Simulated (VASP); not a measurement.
# Native point defects of ZrB2, part 2 of 3

Wanted: a map of the native defects of ZrB2, all in one supercell and at one level. The start is a cell from a database of measured crystal structures.

VASP 6.6.1, plane waves and PAW; the level of theory is named at each step.

So far. Step 5 (Reference Zr): The run ended after 9 ionic steps, 0.001 eV below its first step, once forces and stress met EDIFFG = -0.02. Step 5 (Reference Zr): Energy at zero smearing: -17.03413 eV.

### 6. The defect cell, 53 atoms, defect Zr vacancy

This step: PBE; plane waves and PAW (Zr_sv, B) (VASP 6.6.1).

System of this step: Zr17B36. The cell holds 53 atoms: 17 Zr and 36 B. Its edges and angles: a = 9.524 Å, b = 9.524 Å, c = 7.077 Å, α = 90.0°, β = 90.0°, γ = 120.0°. It derives from ZrB2. Nearest the centre at fractional (0.000, 0.000, 0.000): B19 at 2.55 Å, B18 at 2.55 Å, B52 at 2.55 Å, B53 at 2.55 Å, B37 at 2.55 Å, B36 at 2.55 Å, B34 at 2.55 Å, B35 at 2.55 Å.

The host is treated as a metal, since its gap is under 0.3 eV or closed. The run keeps 24 symmetry operations, which cuts the number of k-points but bars distortions that break them. The atoms relax at the host's fixed cell.

The input, INCAR:

```
SYSTEM = Zr17B36
PREC = Normal
ENCUT = 320
EDIFF = 1E-05
NELM = 120
ISMEAR = 1
SIGMA = 0.2
LREAL = Auto
ALGO = Fast
GGA = PE
NBANDS = 200
LASPH = .TRUE.
LORBIT = 11
LWAVE = .FALSE.
LCHARG = .TRUE.
KPAR = 4
NCORE = 2
IBRION = 2
NSW = 50
ISIF = 2
EDIFFG = -0.03
POTIM = 0.4
MAXMIX = 40
ISYM = 2
```

The input, POSCAR:

```
Zr17B36
1.0
    9.5242072161      0.0000000000      0.0000000000
   -4.7621036082      8.2482054000      0.0000000000
    0.0000000000      0.0000000000      7.0767205454
Zr B
17 36
Direct
    0.0000000000      0.0000000000      0.5000000000
    0.0000000000      0.3333333300      0.0000000000
    0.0000000000      0.3333333300      0.5000000000
    0.0000000000      0.6666666700      0.0000000000
    0.0000000000      0.6666666700      0.5000000000
    0.3333333300      0.0000000000      0.0000000000
    0.3333333300      0.0000000000      0.5000000000
    0.3333333300      0.3333333300      0.0000000000
    0.3333333300      0.3333333300      0.5000000000
    0.3333333300      0.6666666700      0.0000000000
    0.3333333300      0.6666666700      0.5000000000
    0.6666666700      0.0000000000      0.0000000000
    0.6666666700      0.0000000000      0.5000000000
    0.6666666700      0.3333333300      0.0000000000
    0.6666666700      0.3333333300      0.5000000000
    0.6666666700      0.6666666700      0.0000000000
    0.6666666700      0.6666666700      0.5000000000
    0.2222222200      0.1111111100      0.2500000000
    0.2222222200      0.1111111100      0.7500000000
    0.2222222200      0.4444444400      0.2500000000
    0.2222222200      0.4444444400      0.7500000000
    0.2222222200      0.7777777800      0.2500000000
    0.2222222200      0.7777777800      0.7500000000
    0.5555555600      0.1111111100      0.2500000000
    0.5555555600      0.1111111100      0.7500000000
    0.5555555600      0.4444444400      0.2500000000
    0.5555555600      0.4444444400      0.7500000000
    0.5555555600      0.7777777800      0.2500000000
    0.5555555600      0.7777777800      0.7500000000
    0.8888888900      0.1111111100      0.2500000000
    0.8888888900      0.1111111100      0.7500000000
    0.8888888900      0.4444444400      0.2500000000
    0.8888888900      0.4444444400      0.7500000000
    0.8888888900      0.7777777800      0.2500000000
    0.8888888900      0.7777777800      0.7500000000
    0.1111111100      0.2222222200      0.2500000000
    0.1111111100      0.2222222200      0.7500000000
    0.1111111100      0.5555555600      0.2500000000
    0.1111111100      0.5555555600      0.7500000000
    0.1111111100      0.8888888900      0.2500000000
    0.1111111100      0.8888888900      0.7500000000
    0.4444444400      0.2222222200      0.2500000000
    0.4444444400      0.2222222200      0.7500000000
    0.4444444400      0.5555555600      0.2500000000
    0.4444444400      0.5555555600      0.7500000000
    0.4444444400      0.8888888900      0.2500000000
    0.4444444400      0.8888888900      0.7500000000
    0.7777777800      0.2222222200      0.2500000000
    0.7777777800      0.2222222200      0.7500000000
    0.7777777800      0.5555555600      0.2500000000
    0.7777777800      0.5555555600      0.7500000000
    0.7777777800      0.8888888900      0.2500000000
    0.7777777800      0.8888888900      0.7500000000
```

The input, KPOINTS:

```
Automatic mesh
0
Gamma
3 3 3
0 0 0
```

Potentials, in the order of the species: Zr_sv and B (PBE family, release 64).

On the command line:

```console
> mpirun -np 8 vasp_std
```

The job ended after 94 s (8 MPI ranks of Intel Xeon 6975P-C (Granite Rapids), shared host; peak memory 2.1 GiB).

The steps of the relaxation:

```
step  energy less that of the first step (eV)  largest force (eV/Å)
   1                                   0.0000                0.6389
   2                                  -0.0904                0.1958
   3                                  -0.1041                0.0851
   4                                  -0.1092                0.0276
```

The atoms that moved most (Å):

```
atom      dx      dy      dz  length
 Zr6  -0.037   0.000   0.000   0.037
Zr12   0.037   0.000   0.000   0.037
 Zr8  -0.019  -0.032   0.000   0.037
 Zr2   0.019  -0.032   0.000   0.037
Zr16   0.019   0.032   0.000   0.037
 Zr4  -0.019   0.032   0.000   0.037
 B52   0.016   0.009  -0.003   0.019
 B53   0.016   0.009   0.003   0.019
```

This step gave:

```
electronic cycles       : 55
electrons               : 312
free energy (TOTEN)     : -435.2176 eV
energy at zero smearing : -435.2031 eV
Fermi energy            : 9.374 eV
```

Valence density in the ab plane at fractional z = 0.000, through the centre, with atoms of Zr within 0.45 Å of it. It is the smooth field of the valence electrons, not physical close to the nuclei.

Ten even steps from '_' (0.0 e/Å³) to '@' (5.6 e/Å³), each cell a mean:
```
____________::**@@%%==..______..++%%%%++..____________
____________::==++--..________..--++--..______________
______________....______________....__________________
______________________________________________________
______________________________________________________
::--::____________::::::____________::--::____________
####--..______..==##**--..______..==####==..______..==
@@##--______..==%%@@##--________--%%@@%%--______..==%%
%%==..______::++@@%%==..______..++%%%%==..______::++%%
::..________..==++--..________..--==--..________..--==
______________....______________....______________..__
______________________________________________________
______________________________________________________
..::..____________..::..____________::::::____________
****--..______..--****--..______..==##**--..______..--
@@%%--______..==%%@@##--______..==%%@@##--________--%%
%%++..______::**@@%%==..______::++@@%%==..______..++@@
--..________::==++--..________..==++--..________..==++
______________....______________....______________....
______________________________________________________
______________________________________________________
__________________::::..____________..::::..__________
______________..==##**--..______..--####==..__________
____________..==%%@@##::________--%%@@%%--____________
```
Columns run along a (9.5 Å), rows up along b (9.5 Å). Atoms in or near the plane, at fractional coordinates: Zr at (0.00, 0.33), Zr at (0.00, 0.67), Zr at (0.33, 0.00), Zr at (0.33, 0.33), Zr at (0.33, 0.67), Zr at (0.67, 0.00), Zr at (0.67, 0.33), Zr at (0.67, 0.67).

The run ended after 4 ionic steps, 0.109 eV below its first step, once the forces on the free atoms met EDIFFG = -0.03.

The 12 first neighbours (B) lie 2.55 Å from the site in the perfect crystal and 2.53 Å on average after the relaxation (-0.6 %).

### 7. Energies of this defect, 53 atoms, defect vacancy, element Zr

This step: point defect, PBE; plane waves and PAW (VASP 6.6.1).

This step runs nothing: it gathers the runs above.

Numbers from this step:

| Item | Value |
| --- | --- |
| formation energy of the neutral defect | 5.554 eV |
| host formation enthalpy | -1.016 eV/atom |

Formation energy:

```
formation energy (eV)  largest move (Å)
                5.554           0.03716
```

The formation energy is the energy of the relaxed defect cell less that of the perfect cell, with each removed atom booked to its reference and each added atom taken from it.

References, in eV an atom: B -6.698 (crystal R-3m) and Zr -8.517 (crystal P6_3/mmc). They were run at the supercell's cutoff and functional, without U, and count each element from its own phase.

### 8. Relaxing the defect, 53 atoms, defect B vacancy

This step: PBE; plane waves and PAW (Zr_sv, B) (VASP 6.6.1).

System of this step: Zr18B35. The cell holds 53 atoms: 18 Zr and 35 B. Its edges and angles: a = 9.524 Å, b = 9.524 Å, c = 7.077 Å, α = 90.0°, β = 90.0°, γ = 120.0°. It derives from ZrB2. Nearest the centre at fractional (0.222, 0.111, 0.250): B42 at 1.83 Å, B40 at 1.83 Å, B36 at 1.83 Å, Zr10 at 2.55 Å, Zr9 at 2.55 Å, Zr7 at 2.55 Å, Zr8 at 2.55 Å, Zr1 at 2.55 Å.

Changes to INCAR since step 6:

```diff
@@ -1,2 +1,2 @@
-SYSTEM = Zr17B36
+SYSTEM = Zr18B35
 PREC = Normal
```

Changes to POSCAR since step 6:

```diff
@@ -1,2 +1,2 @@
-Zr17B36
+Zr18B35
 1.0
@@ -6,4 +6,5 @@
 Zr B
-17 36
+18 35
 Direct
+    0.0000000000      0.0000000000      0.0000000000
     0.0000000000      0.0000000000      0.5000000000
@@ -25,3 +26,2 @@
     0.6666666700      0.6666666700      0.5000000000
-    0.2222222200      0.1111111100      0.2500000000
     0.2222222200      0.1111111100      0.7500000000
```

KPOINTS is that of step 6.

On the command line:

```console
> mpirun -np 8 vasp_std
```

Wall time 2.1 min (8 MPI ranks); peak memory 2.1 GiB; 17 min of CPU time.

This run has no spin polarisation. Its electron count is odd, so without a moment it is a metal by construction.

Step by step:

```
step  energy less that of the first step (eV)  largest force (eV/Å)
   1                                   0.0000                1.1297
   2                                  -0.1605                0.5984
   3                                  -0.1906                0.2412
   4                                  -0.2192                0.1221
   5                                  -0.2241                0.0800
   6                                  -0.2269                0.0283
```

The atoms that moved most (Å):

```
atom      dx      dy      dz  length
 B42   0.087   0.050   0.000   0.100
 B36  -0.087   0.050   0.000   0.100
 B40   0.000  -0.100   0.000   0.100
 Zr2   0.008   0.005  -0.028   0.030
 Zr8  -0.008   0.005  -0.028   0.030
 Zr1   0.008   0.005   0.028   0.030
 Zr7  -0.008   0.005   0.028   0.030
Zr10   0.000  -0.010  -0.028   0.030
```

This step gave:

- electronic cycles: 75
- electrons: 321
- free energy (TOTEN): -439.3458 eV
- energy at zero smearing: -439.3431 eV
- Fermi energy: 10.07 eV

Valence density in the ab plane at fractional z = 0.250, through the centre, with atoms of B within 0.45 Å of it. It is the smooth field of the valence electrons, not physical close to the nuclei.

Ten even steps from '_' (0.08 e/Å³) to '@' (0.79 e/Å³), each cell a mean:
```
..::--==++==::......::==##@@##--::....::==##@@##==::..
--==####%%**--::::--++####%%**==::::--++####%%**==::::
**%%**++%%##++====**%%**==%%##++====**%%**==%%##++====
@@@@##%%@@@@%%##%%%%@@##%%@@%%%%%%%%%%@@##%%@@%%%%%%%%
%%####%%@@@@**%%%%##****##%%%%**%%@@##****##%%%%**%%@@
======**%%**++##++------++%%**++##++------++##**++%%**
::::--++%%@@%%++::....::++%%@@##++::....::++%%@@%%++--
....--++%%%%++::......--++%%%%++::......--++%%%%++::..
..::==%%@@##==::....::==##@@##--::....::==%%@@##==::..
--++####%%**==::::::++####%%**--::::--++####%%**==::::
**%%**==%%##++====**%%**==%%##++====**%%**==%%##++====
%%@@%%%%@@%%%%%%%%%%@@%%%%@@%%%%%%%%@@@@%%%%@@%%%%%%%%
##****##%%%%**%%%%##****##%%%%**%%@@##****##%%%%**%%@@
------++%%****##++------++##**++##++------++%%**++##++
....--++%%@@%%==::....::==%%@@%%++::....::++%%@@##++::
....--**@@%%++::......--++%%@@**--......--++%%%%++::..
..--**@@@@##--..__..::==%%@@%%++::....::==##@@##--::..
--**####%%**::..__..==########++--::--++####%%**==::::
##@@++++##==..____::**##==%%%%**++++**%%**==%%##++++++
@@@@%%##==..____..--**%%%%@@@@%%%%%%@@@@%%%%@@%%%%%%@@
##**++--..______..::==**##%%@@**%%@@##****##%%%%**%%@@
--::::..__________..::--++%%****##++------++%%****##++
....______________....::==%%@@##++::....::==%%@@##==::
____....::......__....--++%%%%++::......--++%%%%++::..
```
Columns run along a (9.5 Å), rows up along b (9.5 Å). Atoms in or near the plane, at fractional coordinates: B at (0.22, 0.44), B at (0.22, 0.78), B at (0.56, 0.11), B at (0.56, 0.44), B at (0.56, 0.78), B at (0.89, 0.11), B at (0.89, 0.44), B at (0.89, 0.78), B at (0.11, 0.23), B at (0.11, 0.56), B at (0.11, 0.88), B at (0.46, 0.23), B at (0.44, 0.56), B at (0.44, 0.89) and more.

The run ended after 6 ionic steps, 0.227 eV below its first step, once the forces on the free atoms met EDIFFG = -0.03.

The 3 first neighbours (B) lie 1.83 Å from the site in the perfect crystal and 1.93 Å on average after the relaxation (+5.5 %).

### 9. This defect's formation energies, 53 atoms, defect vacancy, element B

This step: point defect, PBE; plane waves and PAW (VASP 6.6.1).

No new run; the numbers come from the runs before.

Numbers from this step:

* formation energy of the neutral defect: 3.233 eV

Formation energy:

```
formation energy (eV)  largest move (Å)
                3.233            0.1004
```

E_f is E(defect cell) less E(perfect cell), corrected for the atoms exchanged with their references.

References, in eV an atom: B -6.698 (crystal R-3m) and Zr -8.517 (crystal P6_3/mmc). They were run at the supercell's cutoff and functional, without U, and count each element from its own phase.

### 10. The defect cell, 54 atoms, defect Zr on the B site

This step: PBE; plane waves and PAW (Zr_sv, B) (VASP 6.6.1).

System of this step: Zr19B35. The cell holds 54 atoms: 19 Zr and 35 B. Its edges and angles: a = 9.524 Å, b = 9.524 Å, c = 7.077 Å, α = 90.0°, β = 90.0°, γ = 120.0°. It derives from ZrB2. Nearest the centre at fractional (0.222, 0.111, 0.250): Zr19 at 0.00 Å, B43 at 1.83 Å, B41 at 1.83 Å, B37 at 1.83 Å, Zr9 at 2.55 Å, Zr10 at 2.55 Å, Zr8 at 2.55 Å, Zr7 at 2.55 Å.

Changes to INCAR since step 8:

```diff
@@ -1,2 +1,2 @@
-SYSTEM = Zr18B35
+SYSTEM = Zr19B35
 PREC = Normal
@@ -10,3 +10,3 @@
 GGA = PE
-NBANDS = 200
+NBANDS = 208
 LASPH = .TRUE.
```

Changes to POSCAR since step 8:

```diff
@@ -1,2 +1,2 @@
-Zr18B35
+Zr19B35
 1.0
@@ -6,3 +6,3 @@
 Zr B
-18 35
+19 35
 Direct
@@ -26,2 +26,3 @@
     0.6666666700      0.6666666700      0.5000000000
+    0.2222222200      0.1111111100      0.2500000000
     0.2222222200      0.1111111100      0.7500000000
```

KPOINTS is that of step 8.

On the command line:

```console
> mpirun -np 8 vasp_std
```

Elapsed: 3.1 min, on 8 MPI ranks; peak memory 2.2 GiB; 24 min of CPU time.

The steps of the relaxation:

```
step  energy less that of the first step (eV)  largest force (eV/Å)
   1                                   0.0000               10.3870
   2                                  -4.9640                2.4255
   3                                  -5.2489                0.7987
   4                                  -5.5005                0.2262
   5                                  -5.5061                0.1782
   6                                  -5.5210                0.0658
   7                                  -5.5220                0.0658
   8                                  -5.5221                0.0660
   9                                  -5.5231                0.0204
```

The atoms that moved most (Å):

```
atom      dx      dy      dz  length
 B43   0.273   0.158   0.000   0.315
 B41   0.000  -0.315   0.000   0.315
 B37  -0.273   0.158   0.000   0.315
 Zr1  -0.079  -0.046  -0.072   0.117
 Zr7   0.079  -0.046  -0.072   0.117
 Zr2  -0.079  -0.046   0.072   0.117
 Zr8   0.079  -0.046   0.072   0.117
Zr10   0.000   0.092   0.072   0.117
```

The run ended after 9 ionic steps, 5.523 eV below its first step, once the forces on the free atoms met EDIFFG = -0.03.

The 3 first neighbours (B) lie 1.83 Å from the site in the perfect crystal and 2.15 Å on average after the relaxation (+17.2 %).

### 11. Energies of this defect, 54 atoms, defect substitution, element B

This step: point defect, PBE; plane waves and PAW (VASP 6.6.1).

No new run; the numbers come from the runs before.

The formation energy is the energy of the relaxed defect cell less that of the perfect cell, with each removed atom booked to its reference and each added atom taken from it.

References, in eV an atom: B -6.698 (crystal R-3m) and Zr -8.517 (crystal P6_3/mmc). They were run at the supercell's cutoff and functional, without U, and count each element from its own phase.

### 12. Relaxing the defect, 54 atoms, defect B on the Zr site

This step: PBE; plane waves and PAW (B, Zr_sv) (VASP 6.6.1).

System of this step: Zr17B37. The cell holds 54 atoms: 37 B and 17 Zr. Its edges and angles: a = 9.524 Å, b = 9.524 Å, c = 7.077 Å, α = 90.0°, β = 90.0°, γ = 120.0°. It derives from ZrB2. Nearest the centre at fractional (0.000, 0.000, 0.000): B1 at 0.00 Å, B2 at 2.55 Å, B3 at 2.55 Å, B36 at 2.55 Å, B37 at 2.55 Å, B20 at 2.55 Å, B21 at 2.55 Å, B19 at 2.55 Å.

Changes to INCAR since step 10:

```diff
@@ -1,2 +1,2 @@
-SYSTEM = Zr19B35
+SYSTEM = Zr17B37
 PREC = Normal
@@ -10,3 +10,3 @@
 GGA = PE
-NBANDS = 208
+NBANDS = 200
 LASPH = .TRUE.
```

Changes to POSCAR since step 10:

```diff
@@ -1,2 +1,2 @@
-Zr19B35
+Zr17B37
 1.0
@@ -5,23 +5,6 @@
     0.0000000000      0.0000000000      7.0767205454
-Zr B
-19 35
+B Zr
+37 17
 Direct
     0.0000000000      0.0000000000      0.0000000000
-    0.0000000000      0.0000000000      0.5000000000
-    0.0000000000      0.3333333300      0.0000000000
-    0.0000000000      0.3333333300      0.5000000000
-    0.0000000000      0.6666666700      0.0000000000
-    0.0000000000      0.6666666700      0.5000000000
-    0.3333333300      0.0000000000      0.0000000000
-    0.3333333300      0.0000000000      0.5000000000
-    0.3333333300      0.3333333300      0.0000000000
-    0.3333333300      0.3333333300      0.5000000000
-    0.3333333300      0.6666666700      0.0000000000
-    0.3333333300      0.6666666700      0.5000000000
-    0.6666666700      0.0000000000      0.0000000000
-    0.6666666700      0.0000000000      0.5000000000
-    0.6666666700      0.3333333300      0.0000000000
-    0.6666666700      0.3333333300      0.5000000000
-    0.6666666700      0.6666666700      0.0000000000
-    0.6666666700      0.6666666700      0.5000000000
     0.2222222200      0.1111111100      0.2500000000
@@ -62 +45,18 @@
     0.7777777800      0.8888888900      0.7500000000
+    0.0000000000      0.0000000000      0.5000000000
+    0.0000000000      0.3333333300      0.0000000000
+    0.0000000000      0.3333333300      0.5000000000
+    0.0000000000      0.6666666700      0.0000000000
+    0.0000000000      0.6666666700      0.5000000000
+    0.3333333300      0.0000000000      0.0000000000
+    0.3333333300      0.0000000000      0.5000000000
+    0.3333333300      0.3333333300      0.0000000000
+    0.3333333300      0.3333333300      0.5000000000
+    0.3333333300      0.6666666700      0.0000000000
+    0.3333333300      0.6666666700      0.5000000000
+    0.6666666700      0.0000000000      0.0000000000
+    0.6666666700      0.0000000000      0.5000000000
+    0.6666666700      0.3333333300      0.0000000000
+    0.6666666700      0.3333333300      0.5000000000
+    0.6666666700      0.6666666700      0.0000000000
+    0.6666666700      0.6666666700      0.5000000000
```

KPOINTS is that of step 10.

Potentials, in the order of the species: B and Zr_sv (PBE family, release 64).

On the command line:

```console
> mpirun -np 8 vasp_std
```

The job ended after 2.1 min (8 MPI ranks; peak memory 2.1 GiB).

(Continued in part 3 of 3.)

[Lines on the potential files, build, host, timing and source positions are cut from VASP's logs without a mark.]

[Logs are printed without paths, hosts, clocks, repeated set-up lines and the standing remarks that a program may print on its own settings, such as how far it seeks lower states.]

[Hosts, paths, dates, database ids (printed as entryN), source tags and the programs' standing remarks are cut or masked in the printed files.]

[Runs that stopped without an error message from VASP are left out.]

[In band tables of VASP the shares of atoms and orbitals are scaled to a sum of 1 inside the atoms' spheres.]
